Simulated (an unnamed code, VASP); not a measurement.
**Cross-check of CsSnI3 between VASP and the unnamed code**

Aim: how closely do two programs agree when they are given the same cell, functional and k mesh? The cell is taken from a series of runs on this material, whose earlier steps may have relaxed, scaled, displaced or heated it; both programs get it as it stands.

Program: the unnamed code. Level of theory: plane waves, with VASP 6.6.1 beside it; PBE. Results are calculated unless marked as measured.

### 1. The starting structure

It takes space group Pm-3m (No. 221, cubic). Conventional cell: a = 6.143 Å, b = 6.143 Å, c = 6.143 Å, α = 90.00°, β = 90.00°, γ = 90.00°. Nearest to Cs lie 12 I at 4.34 Å. Nearest to I lie 2 Sn at 3.07 Å and 4 Cs at 4.34 Å. Nearest to Sn lie 6 I at 3.07 Å. Farther neighbours and most contacts between anions are not listed.

Structure file:

```
Cs I Sn
1.0
     6.14301    0.00000    0.00000
     0.00000    6.14301    0.00000
     0.00000    0.00000    6.14301
Cs I Sn
1 3 1
Direct
  0.00000 0.00000 0.00000
  0.50000 0.50000 0.00000
  0.50000 0.00000 0.50000
  0.00000 0.50000 0.50000
  0.50000 0.50000 0.50000
```

### 2. VASP: single point, PBE

With cell and atoms fixed, the geometry can't cause a difference; cores, projectors, grids and the points listed under the comparison can.

Lines of VASP's logs that name or quote its potential files are left out.

Input file INCAR:

```
SYSTEM = CsSnI3
PREC = Accurate ; ENCUT = 520
EDIFF = 1E-6 ; ISMEAR = 0
SIGMA = 0.01 ; LREAL = .FALSE.
LASPH = .TRUE. ; NELM = 60
ALGO = Normal ; ISIF = 2
LWAVE = .FALSE. ; LCHARG = .FALSE.
GGA = PE ; NBANDS = 30
```

Input file POSCAR:

```
CsSnI3
1.0
    6.1430118757      0.0000000000      0.0000000000
    0.0000000000      6.1430118757      0.0000000000
    0.0000000000      0.0000000000      6.1430118757
Cs I Sn
1 3 1
Direct
    0.0000000000      0.0000000000      0.0000000000
    0.5000000000      0.5000000000      0.0000000000
    0.5000000000      0.0000000000      0.5000000000
    0.0000000000      0.5000000000      0.5000000000
    0.5000000000      0.5000000000      0.5000000000
```

Input file KPOINTS:

```
regular mesh
0
G
  4 4 4
  0 0 0
```

The projector-augmented-wave data sets are Cs_sv, I and Sn_d (PBE family, release 64).

Command:

```
$ mpirun -np 1 vasp_std > vasp.out
```

Numbers of over 12 decimals in the logs are rounded to 6 here.

The log of the run:

```text
[banner, memory and clock lines left out]
POSCAR found type information on POSCAR CsI Sn
 POSCAR found :  3 types and       5 ions
 LDA part: xc-table for (Slater+PW92), standard interpolation
 POSCAR, INCAR and KPOINTS ok, starting setup
 FFT: planning ... GRIDC
 FFT: planning ... GRID_SOFT
 FFT: planning ... GRID
 WAVECAR not read
 entering main loop
N       E                     dE             d eps       ncg     rms          rms(c)
DAV:   1     0.342531664440E+03    0.34253E+03   -0.18171E+04   600   0.134E+03
DAV:   2     0.290276569538E+02   -0.31350E+03   -0.29867E+03   686   0.279E+02
DAV:   3    -0.124004375611E+02   -0.41428E+02   -0.41092E+02   706   0.113E+02
DAV:   4    -0.140816377680E+02   -0.16812E+01   -0.16760E+01   754   0.268E+01
DAV:   5    -0.141369546413E+02   -0.55317E-01   -0.55313E-01   896   0.454E+00    0.449E+00
DAV:   6    -0.139115032364E+02    0.22545E+00   -0.34437E-01   796   0.306E+00    0.295E+00
DAV:   7    -0.138928559379E+02    0.18647E-01   -0.28124E-01   786   0.212E+00    0.996E-01
DAV:   8    -0.138959771454E+02   -0.31212E-02   -0.41596E-02   722   0.187E+00    0.310E-01
DAV:   9    -0.138959852940E+02   -0.81486E-05   -0.35287E-03   754   0.464E-01    0.108E-01
DAV:  10    -0.138961577046E+02   -0.17241E-03   -0.51551E-04   694   0.123E-01    0.388E-02
DAV:  11    -0.138962131585E+02   -0.55454E-04   -0.29620E-04   784   0.116E-01    0.450E-02
DAV:  12    -0.138962113549E+02    0.18036E-05   -0.23880E-05   746   0.221E-02    0.330E-02
DAV:  13    -0.138962088027E+02    0.25522E-05   -0.24583E-06   658   0.101E-02    0.158E-02
DAV:  14    -0.138962069020E+02    0.19006E-05   -0.54364E-06   750   0.166E-02    0.113E-03
DAV:  15    -0.138962070465E+02   -0.14446E-06   -0.45789E-07   444   0.274E-03
   1 F= -.13896207E+02 E0= -.13896207E+02  d E =-.259168E-16
```

OUTCAR, selected parts (step 2):

```text
 ion  position               nearest neighbor table
   1  0.000  0.000  0.000-
   2  0.500  0.500  0.000-   5 3.07   5 3.07
   3  0.500  0.000  0.500-   5 3.07   5 3.07
   4  0.000  0.500  0.500-   5 3.07   5 3.07
   5  0.500  0.500  0.500-   2 3.07   3 3.07   4 3.07   2 3.07   3 3.07   4 3.07

----------------------------------------------------------------------------------------

  volume of cell :     231.8164

  direct lattice vectors                    reciprocal lattice vectors
     6.143011876  0.000000000  0.000000000     0.162786597  0.000000000  0.000000000
     0.000000000  6.143011876  0.000000000     0.000000000  0.162786597  0.000000000
     0.000000000  0.000000000  6.143011876     0.000000000  0.000000000  0.162786597

 Following reciprocal coordinates:
            Coordinates               Weight
  0.000000  0.000000  0.000000      1.000000
  0.250000  0.000000  0.000000      6.000000
  0.500000  0.000000  0.000000      3.000000
  0.250000  0.250000  0.000000     12.000000
  0.500000  0.250000  0.000000     12.000000
  0.500000  0.500000  0.000000      3.000000
  0.250000  0.250000  0.250000      8.000000
  0.500000  0.250000  0.250000     12.000000
  0.500000  0.500000  0.250000      6.000000
  0.500000  0.500000  0.500000      1.000000
   k-points           NKPTS =     10   k-points in BZ     NKDIM =     10   number of bands    NBANDS=     30
   number of dos      NEDOS =    301   number of ions     NIONS =      5
   total plane-waves  NPLWV = 110592
   dimension x,y,z NGX =    48 NGY =   48 NGZ =   48
   dimension x,y,z NGXF=    96 NGYF=   96 NGZF=   96
   ions per type =               1   3   1
   NGX,Y,Z   is equivalent  to a cutoff of  12.99, 12.99, 12.99 a.u.
   NGXF,Y,Z  is equivalent  to a cutoff of  25.98, 25.98, 25.98 a.u.
 SYSTEM =  CsSnI3
[...]
1     -19.1725      2.00000
      2     -18.9681      2.00000
      3     -18.9671      2.00000
      4     -18.9447      2.00000
      5     -18.9446      2.00000
      6     -18.9446      2.00000
      7     -10.1049      2.00000
      8      -9.6115      2.00000
      9      -9.5370      2.00000
     10      -5.9684      2.00000
     11      -5.9634      2.00000
     12      -5.9567      2.00000
     13      -4.1625      2.00000
     14      -1.6022      2.00000
     15      -0.9209      2.00000
     16      -0.4451      2.00000
     17       0.2563      2.00000
     18       0.5586      2.00000
     19       0.6825      2.00000
     20       0.7463      2.00000
     21       1.0108      2.00000
     22       1.0425      2.00000
     23       5.8752      0.00000
     24       6.0605      0.00000
     25       6.3806      0.00000
     26       6.8227      0.00000
     27       6.9796      0.00000
     28       7.0850      0.00000
     29       7.2937      0.00000
     30       7.6784      0.00000

 k-point     5 :       0.5000    0.2500    0.0000
  band No.  band energies     occupation
      1     -19.1722      2.00000
      2     -18.9679      2.00000
      3     -18.9663      2.00000
      4     -18.9448      2.00000
      5     -18.9447      2.00000
      6     -18.9446      2.00000
      7      -9.9717      2.00000
      8      -9.7331      2.00000
      9      -9.5557      2.00000
     10      -5.9655      2.00000
     11      -5.9597      2.00000
     12      -5.9592      2.00000
     13      -4.4761      2.00000
     14      -1.5275      2.00000
     15      -0.6531      2.00000
     16      -0.2644      2.00000
     17       0.3190      2.00000
     18       0.4406      2.00000
     19       0.5915      2.00000
     20       0.7217      2.00000
     21       1.0599      2.00000
     22       1.7927      2.00000
     23       4.1193      0.00000
     24       5.8678      0.00000
     25       7.2055      0.00000
     26       7.2583      0.00000
     27       7.3339      0.00000
     28       7.4589      0.00000
     29       7.6282      0.00000
     30       8.1501      0.00000

 k-point     6 :       0.5000    0.5000    0.0000
  band No.  band energies     occupation
      1     -19.1720      2.00000
      2     -18.9676      2.00000
      3     -18.9657      2.00000
      4     -18.9449      2.00000
      5     -18.9447      2.00000
      6     -18.9447      2.00000
      7      -9.7887      2.00000
      8      -9.7338      2.00000
      9      -9.7338      2.00000
     10      -5.9679      2.00000
     11      -5.9679      2.00000
     12      -5.9564      2.00000
     13      -4.7926      2.00000
     14      -1.4360      2.00000
     15      -0.4424      2.00000
     16       0.3428      2.00000
     17       0.3428      2.00000
     18       0.4023      2.00000
     19       0.4023      2.00000
     20       0.5660      2.00000
     21       1.3533      2.00000
     22       2.4630      2.00000
     23       3.9332      0.00000
     24       3.9332      0.00000
     25       7.2418      0.00000
     26       7.3398      0.00000
     27       7.5082      0.00000
     28       8.0616      0.00000
     29       8.3444      0.00000
     30       8.3717      0.00000

 k-point     7 :       0.2500    0.2500    0.2500
  band No.  band energies     occupation
      1     -19.1722      2.00000
      2     -18.9671      2.00000
      3     -18.9671      2.00000
      4     -18.9447      2.00000
      5     -18.9447      2.00000
      6     -18.9447      2.00000
      7     -10.0295      2.00000
      8      -9.6080      2.00000
      9      -9.6080      2.00000
     10      -5.9736      2.00000
     11      -5.9736      2.00000
     12      -5.9528      2.00000
     13      -4.5876      2.00000
     14      -0.8471      2.00000
     15      -0.8471      2.00000
     16      -0.3681      2.00000
     17       0.1824      2.00000
     18       0.1824      2.00000
     19       0.9345      2.00000
     20       1.0267      2.00000
     21       1.0267      2.00000
     22       1.0289      2.00000
     23       5.7077      0.00000
     24       5.7077      0.00000
     25       5.9642      0.00000
     26       6.5609      0.00000
     27       6.9655      0.00000
     28       6.9655      0.00000
     29       7.8222      0.00000
     30       8.0533      0.00000

------------------------ aborting loop because EDIFF is reached ----------------------------------------

  FORCE on cell =-STRESS in cart. coord.  units (eV):
  Direction    XX          YY          ZZ          XY          YZ          ZX
  --------------------------------------------------------------------------------------
  augment    53.18402    53.18402    53.18402     0.00000     0.00000    -0.00000
  -------------------------------------------------------------------------------------
  Total        2.0662565      2.0662565      2.0662565      0.0000000      0.0000000      0.0000000
  in kB       14.2807409     14.2807409     14.2807409      0.0000000      0.0000000      0.0000000
  external PRESSURE =      14.2807409 kB  Pullay stress =       0.0000000 kB

 VOLUME and BASIS-vectors are now :
 -----------------------------------------------------------------------------
  energy-cutoff  :      520.00
  volume of cell :      231.82
      direct lattice vectors                 reciprocal lattice vectors
     6.143011876  0.000000000  0.000000000     0.162786597  0.000000000  0.000000000
     0.000000000  6.143011876  0.000000000     0.000000000  0.162786597  0.000000000
     0.000000000  0.000000000  6.143011876     0.000000000  0.000000000  0.162786597

 POSITION                                       TOTAL-FORCE (eV/Angst)
 -----------------------------------------------------------------------------------
      0.00000      0.00000      0.00000         0.000000      0.000000      0.000000
      3.07151      3.07151      0.00000         0.000000      0.000000      0.000000
      3.07151      0.00000      3.07151         0.000000      0.000000      0.000000
      0.00000      3.07151      3.07151         0.000000      0.000000      0.000000
      3.07151      3.07151      3.07151         0.000000      0.000000      0.000000
 -----------------------------------------------------------------------------------
    total drift:                                0.000000     -0.000000     -0.000000

  FREE ENERGIE OF THE ION-ELECTRON SYSTEM (eV)
  ---------------------------------------------------
  free  energy   TOTEN  =       -13.8962070465 eV

  energy  without entropy=      -13.8962070465  energy(sigma->0) =      -13.89620705

[... 3 further parts left out ...]
```

The run ends at a pressure of 1.43 GPa.

### 3. The unnamed code: single point, PBE

The unnamed code runs on its default PAW (the set named soft_2) files.

The same cell, functional and mesh now go to the unnamed code, which takes its cutoff from its data sets.

Input file input.yaml:

```yaml
crystal:
  lattice:
    - [6.1430118757, 0.0, 0.0]
    - [0.0, 6.1430118757, 0.0]
    - [0.0, 0.0, 6.1430118757]
  atoms:
    - { symbol: Cs, position: [0.0, 0.0, 0.0] }
    - { symbol: I, position: [0.5, 0.5, 0.0] }
    - { symbol: I, position: [0.5, 0.0, 0.5] }
    - { symbol: I, position: [0.0, 0.5, 0.5] }
    - { symbol: Sn, position: [0.5, 0.5, 0.5] }
kpoints:
  mp_grid: { grid: [4, 4, 4] }
scf:
  occupations: { method: fixed }
hamiltonian:
  xc: pbe
  pseudopotentials: { kind: paw }
output:
  optics:
    e_range: [0, 20]
    de: 0.05
    sigma: 0.15
    nscf_kmesh: { grid: [4, 4, 4] }
    bands: { spectra_wanted_up_to: 20 }
```

Command:

```
$ dft run input.yaml --threads 4 --pin off --max-ram 8192MiB --backend cpu --events-out ev --progress --plain --runs-dir out
```

The log of the run:

```text
Engine: dft, x86_64-unknown-linux-gnu
Pseudopotentials: kind: paw
Pseudopotential: Cs, paw, valence charge 9, recommended cutoff 420 eV (normal), Cs.paw
Pseudopotential: I, paw, valence charge 17, recommended cutoff 420 eV (normal), I.paw
Pseudopotential: Sn, paw, valence charge 14, recommended cutoff 420 eV (normal), Sn.paw
Functional definition: PBE
  parameter kappa = 0.804
  parameter beta = 0.066725
  exchange = pbe_x(kappa = kappa, mu = beta*pi^2/3)
  correlation = pbe_c(beta = beta)
Crystal: 5 atoms, lattice volume = 231.816 Å³
Basis set: ecut = 420 eV, 4553 PW (Γ)
Bands: 45, of which v1, the nominal top of the filled ones, is band 37 counted from 1 (36 counted from 0)
Symmetry: 48 space group operations
Space group: Pm-3m (ITA 221), of the structure as read, at distance tolerance 6.1e-5 Å
k-points: 10 of 64
Non-local potential: Cs, projectors of the file, l = 0: 3, l = 1: 2, l = 2: 2, l = 3: 2
Non-local potential: I, projectors of the file, l = 0: 2, l = 1: 2, l = 2: 2, l = 3: 2
Non-local potential: Sn, projectors of the file, l = 0: 2, l = 1: 2, l = 2: 2, l = 3: 2
PAW form: soft (Blöchl's): semilocal exchange-correlation on the pseudo side does not see the compensation charge
PAW one-centre angular grid: Cs, 194 points (default); XC on 64 Gauss nodes
PAW one-centre angular grid: I, 590 points (default); XC on 64 Gauss nodes
PAW one-centre angular grid: Sn, 590 points (default); XC on 64 Gauss nodes
Initial density: superposition of atomic densities (neutral atoms: chi_scale 0, normalization atom), corrected by the library's trained network
Initial wavefunctions: pseudopotential atomic-orbital guess
Functional: x = pbe(κ = 0.804, μ = 0.219515), c = pbe(β = 0.066725)
SCF iter   1: F=—  HF=-34238.350321 eV  |F-HF|=—  |Δ(HF+E_count)|=         —  Δρ=1.06e-3  dr2=2.75e-3  ethr=1.77e-3  ⟨swp⟩=5.4  Hψ=1592  notcnv=0  defer=51
preconditioner: auto → Resta (q_TF=auto, 2.255 Å⁻¹)  ε∞=3.0  [insulator: Δε(μ)=0.174 eV  Ē_g=9.771 eV  n_scr=32 (ndim 8)  ℏωp=13.8 eV  f_vac=0.134  ε∞_Penn≈3.0]
SCF iter   2: F=—  HF=-34238.349529 eV  |F-HF|=—  |Δ(HF+E_count)|=   7.92e-4  Δρ=6.67e-4  dr2=9.68e-4  ethr=3.72e-6  ⟨swp⟩=3.4  Hψ=968  notcnv=0  defer=59
SCF iter   3: F=—  HF=-34238.349685 eV  |F-HF|=—  |Δ(HF+E_count)|=   1.56e-4  Δρ=2.44e-4  dr2=1.75e-4  ethr=1.31e-6  ⟨swp⟩=3.0  Hψ=821  notcnv=0  defer=58
SCF iter   4: F=—  HF=-34238.349794 eV  |F-HF|=—  |Δ(HF+E_count)|=   1.09e-4  Δρ=7.59e-5  dr2=1.20e-5  ethr=2.36e-7  ⟨swp⟩=2.2  Hψ=594  notcnv=0  defer=58
SCF iter   5: F=—  HF=-34238.349790 eV  |F-HF|=—  |Δ(HF+E_count)|=   4.12e-6  Δρ=1.73e-5  dr2=4.96e-7  ethr=1.63e-8  ⟨swp⟩=2.0  Hψ=799  notcnv=0  defer=51
SCF iter   6: F=—  HF=-34238.349764 eV  |F-HF|=—  |Δ(HF+E_count)|=   2.56e-5  Δρ=6.95e-6  dr2=7.35e-8  ethr=6.70e-10  ⟨swp⟩=2.0  Hψ=801  notcnv=0  defer=48
SCF iter   7: F=—  HF=-34238.349764 eV  |F-HF|=—  |Δ(HF+E_count)|=   4.38e-8  Δρ=1.06e-6  dr2=3.09e-9  ethr=9.93e-11  ⟨swp⟩=2.0  Hψ=799  notcnv=0  defer=48
SCF iter   8: F=—  HF=-34238.349764 eV  |F-HF|=—  |Δ(HF+E_count)|=  4.37e-10  Δρ=1.40e-7  dr2=5.19e-11  ethr=4.17e-12  ⟨swp⟩=2.0  Hψ=799  notcnv=0  defer=48
SCF iter   9: F=-34238.349764 eV  HF=-34238.349764 eV  |F-HF|=0.00e0  |Δ(HF+E_count)|=  1.16e-10  Δρ=6.66e-8  dr2=6.71e-12  ethr=1.00e-12  ⟨swp⟩=14.9  Hψ=2184  notcnv=0
SCF 1 converged in 9 iterations: F = -34238.349764 eV  dr2 = 6.71e-12
  greatest PAW one-centre occupation: 0.999 electrons in one spin orbital (limit 2), on the I atom at site 3 (counted from 0), in its partial waves of l = 2
NSCF: frozen V_eff on 10 k-points
output.optics: what the bands over the 137 summed would add to eps1, eps2 and the energy-loss function is held between a lower and an upper bound (6 Lanczos steps). eps1, eps2 and their loss function (loss_summed_bands) are given on every row as the summed bands alone make them. Along an axis, on a row where the two bounds hold the loss function to about 1 % of the greater of itself and 0.5 % of |1/eps|, its cell (loss_completed) is given, with the completed eps1 and eps2 that it is formed of (a cell that is left empty reads nan in the table and null in the record). The two bounds hold it so along every axis on all 401 rows up to 20.000 eV. [rest of the remark cut]
SCF converged after 9 iterations
Free energy (F): -34238.349764 eV
Harris-Foulkes:  -34238.349764 eV  (|F-HF|=0.00e0)
Internal energy: -34238.349764 eV  (E = F + TS)
E sigma→0 (E₀):  -34238.349764 eV
Fermi energy:    5.784528 eV
--- Per-component energies (eV) ---
  E_band       = -1403.062262
  E_kinetic    = 894.128914
  E_local      = -8716.551594  (includes V_loc(G=0)·N_el)
  E_nonlocal   = -274.801114
  E_hartree    = 4461.436388
  E_xc         = -942.373092
  E_vxc        = -609.349117  (∫ρ·V_xc dr)
  E_paw        = -23647.892253  (= ΣΔE_a)
  E_vpaw       = -1619.361846  (= ΣTr[D̂ρ^β])
  E_aug_tail   = -0.000008  (compensation charges beyond the density's cutoff)
  E_ewald      = -6012.297006
  E_smearing   = -0.000000  (= −TS)
  E_closure    = -0.000000  (closes the sum)
  Σ components = -34238.349764   (vs F -34238.349764, Δ=0.00e0)
--- Band table (eV; the first three rows and the last of 10) ---
  k-point 0: bands = [... 33 lower, 3.2204, 3.3987, 3.3987, 3.3987, 7.8045, 8.6665, 8.6665, 8.9954, ... 4 higher]
  k-point 1: bands = [... 33 lower, 3.1292, 3.3155, 3.3155, 3.4111, 8.4112, 8.6107, 9.0429, 9.1800, ... 4 higher]
  k-point 2: bands = [... 33 lower, 3.0441, 3.2618, 3.2618, 4.0903, 6.7443, 9.3996, 9.5463, 9.7786, ... 4 higher]
  k-point 9: bands = [... 33 lower, 3.8573, 3.8573, 3.8573, 5.7845, 5.9513, 5.9513, 5.9513, 8.5882, ... 4 higher]
```

Wall time 39 s (4 threads of AMD EPYC 9R14 (Zen 4), shared host); peak memory 1.9 GiB.

### 4. Comparison

Known differences besides the potentials themselves: fixed occupations in the unnamed code, narrow Gaussian smearing in VASP; the data sets hold 74 valence electrons in the unnamed code (on its default PAW (the set named soft_2) files) and 44 in VASP; the cutoff is 420 eV in the unnamed code and 520 eV in VASP. Total energies have different zeros and are not compared.

Compared:

| quantity | unnamed code | VASP | difference |
| --- | --- | --- | --- |
| gap on the k mesh (eV) | 0.167 | 0.161 | +0.006 |

A gap on the mesh is an upper bound, since the band edges may lie between its points.

### 5. Outcome

```json
{"difference in gap on the k mesh (single point, PBE)": "0.0063 eV"}
```

In words: The difference in gap on the k mesh is 0.0063 eV (single point, PBE), within the 0.08 eV picked in this series as the mark of a large difference. The data sets hold unlike numbers of valence electrons (74 in the unnamed code and 44 in VASP), so part of the differences may come from the potentials. How closely two codes agree says nothing of how well the functional describes the real material.

[Lines on the potential files, build, host, timing and source positions are cut from VASP's logs without a mark.]

[Logs are printed without paths, hosts, clocks, repeated set-up lines and the standing remarks that a program may print on its own settings, such as how far it seeks lower states.]

[Hosts, paths, dates, database ids (printed as entryN), source tags and the programs' standing remarks are cut or masked in the printed files.]

[VASP runs that did not converge can be left out without a line of their own.]
